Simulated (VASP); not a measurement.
The system is Li3Au.

```
Li Au
1.0
     4.45619    0.00000    0.00000
     2.22809    3.85917    0.00000
     2.22809    1.28639    3.63846
Li Au
3 1
Direct
  0.25000 0.25000 0.25000
  0.75000 0.75000 0.75000
  0.50000 0.50000 0.50000
  0.00000 0.00000 0.00000
```

```yaml
Program: VASP 6.6.1
Task: relaxation of cell and atoms
Functional: LDA
Potentials_or_basis: VASP PAW LDA potentials, release 64 (Li_sv, Au)
Cutoff: 600 eV
k_mesh: 6 × 6 × 6
Occupations: methfessel-paxton, width 0.1 eV
Spin: no spin polarisation
```

At the start: pressure -3.5 GPa; volume 15.64 Å³/atom.

Where does the relaxation end?

Over 3 steps the energy falls by 17.7 meV/atom and the volume is 14.22 Å³/atom (-9.1 %); space group Fm-3m (No. 225, to 0.1 Å) before and after.

Step by step:
| step | energy change (eV) | largest force (eV/Å) | pressure (GPa) | volume (Å³) |
| --- | --- | --- | --- | --- |
| 1 | 0.0000 | 0.0000 | -3.46 | 62.57 |
| 2 | -0.0517 | 0.0000 | -1.97 | 59.56 |
| 3 | -0.0707 | 0.0000 | -0.22 | 56.87 |

Final structure:
```
Li Au
1.0
     4.31653    0.00000    0.00000
     2.15827    3.73822    0.00000
     2.15827    1.24607    3.52443
Li Au
3 1
Cartesian
  2.1583 1.2461 0.8811
  6.4748 3.7382 2.6433
  4.3165 2.4921 1.7622
  0.0000 0.0000 0.0000
```

Caveat: the cutoff is under 1.25 times the usual one of these potentials, so pressure, stress and relaxed cells hold a basis-set (Pulay) error.

The LDA cell relaxation behind this (4 atoms in its input) took 79 s of wall time on one MPI rank of Intel Xeon 8259CL. Launch command: `mpirun -np 1 vasp_std > vasp.out`. The host was shared with other jobs, which can slow a run.
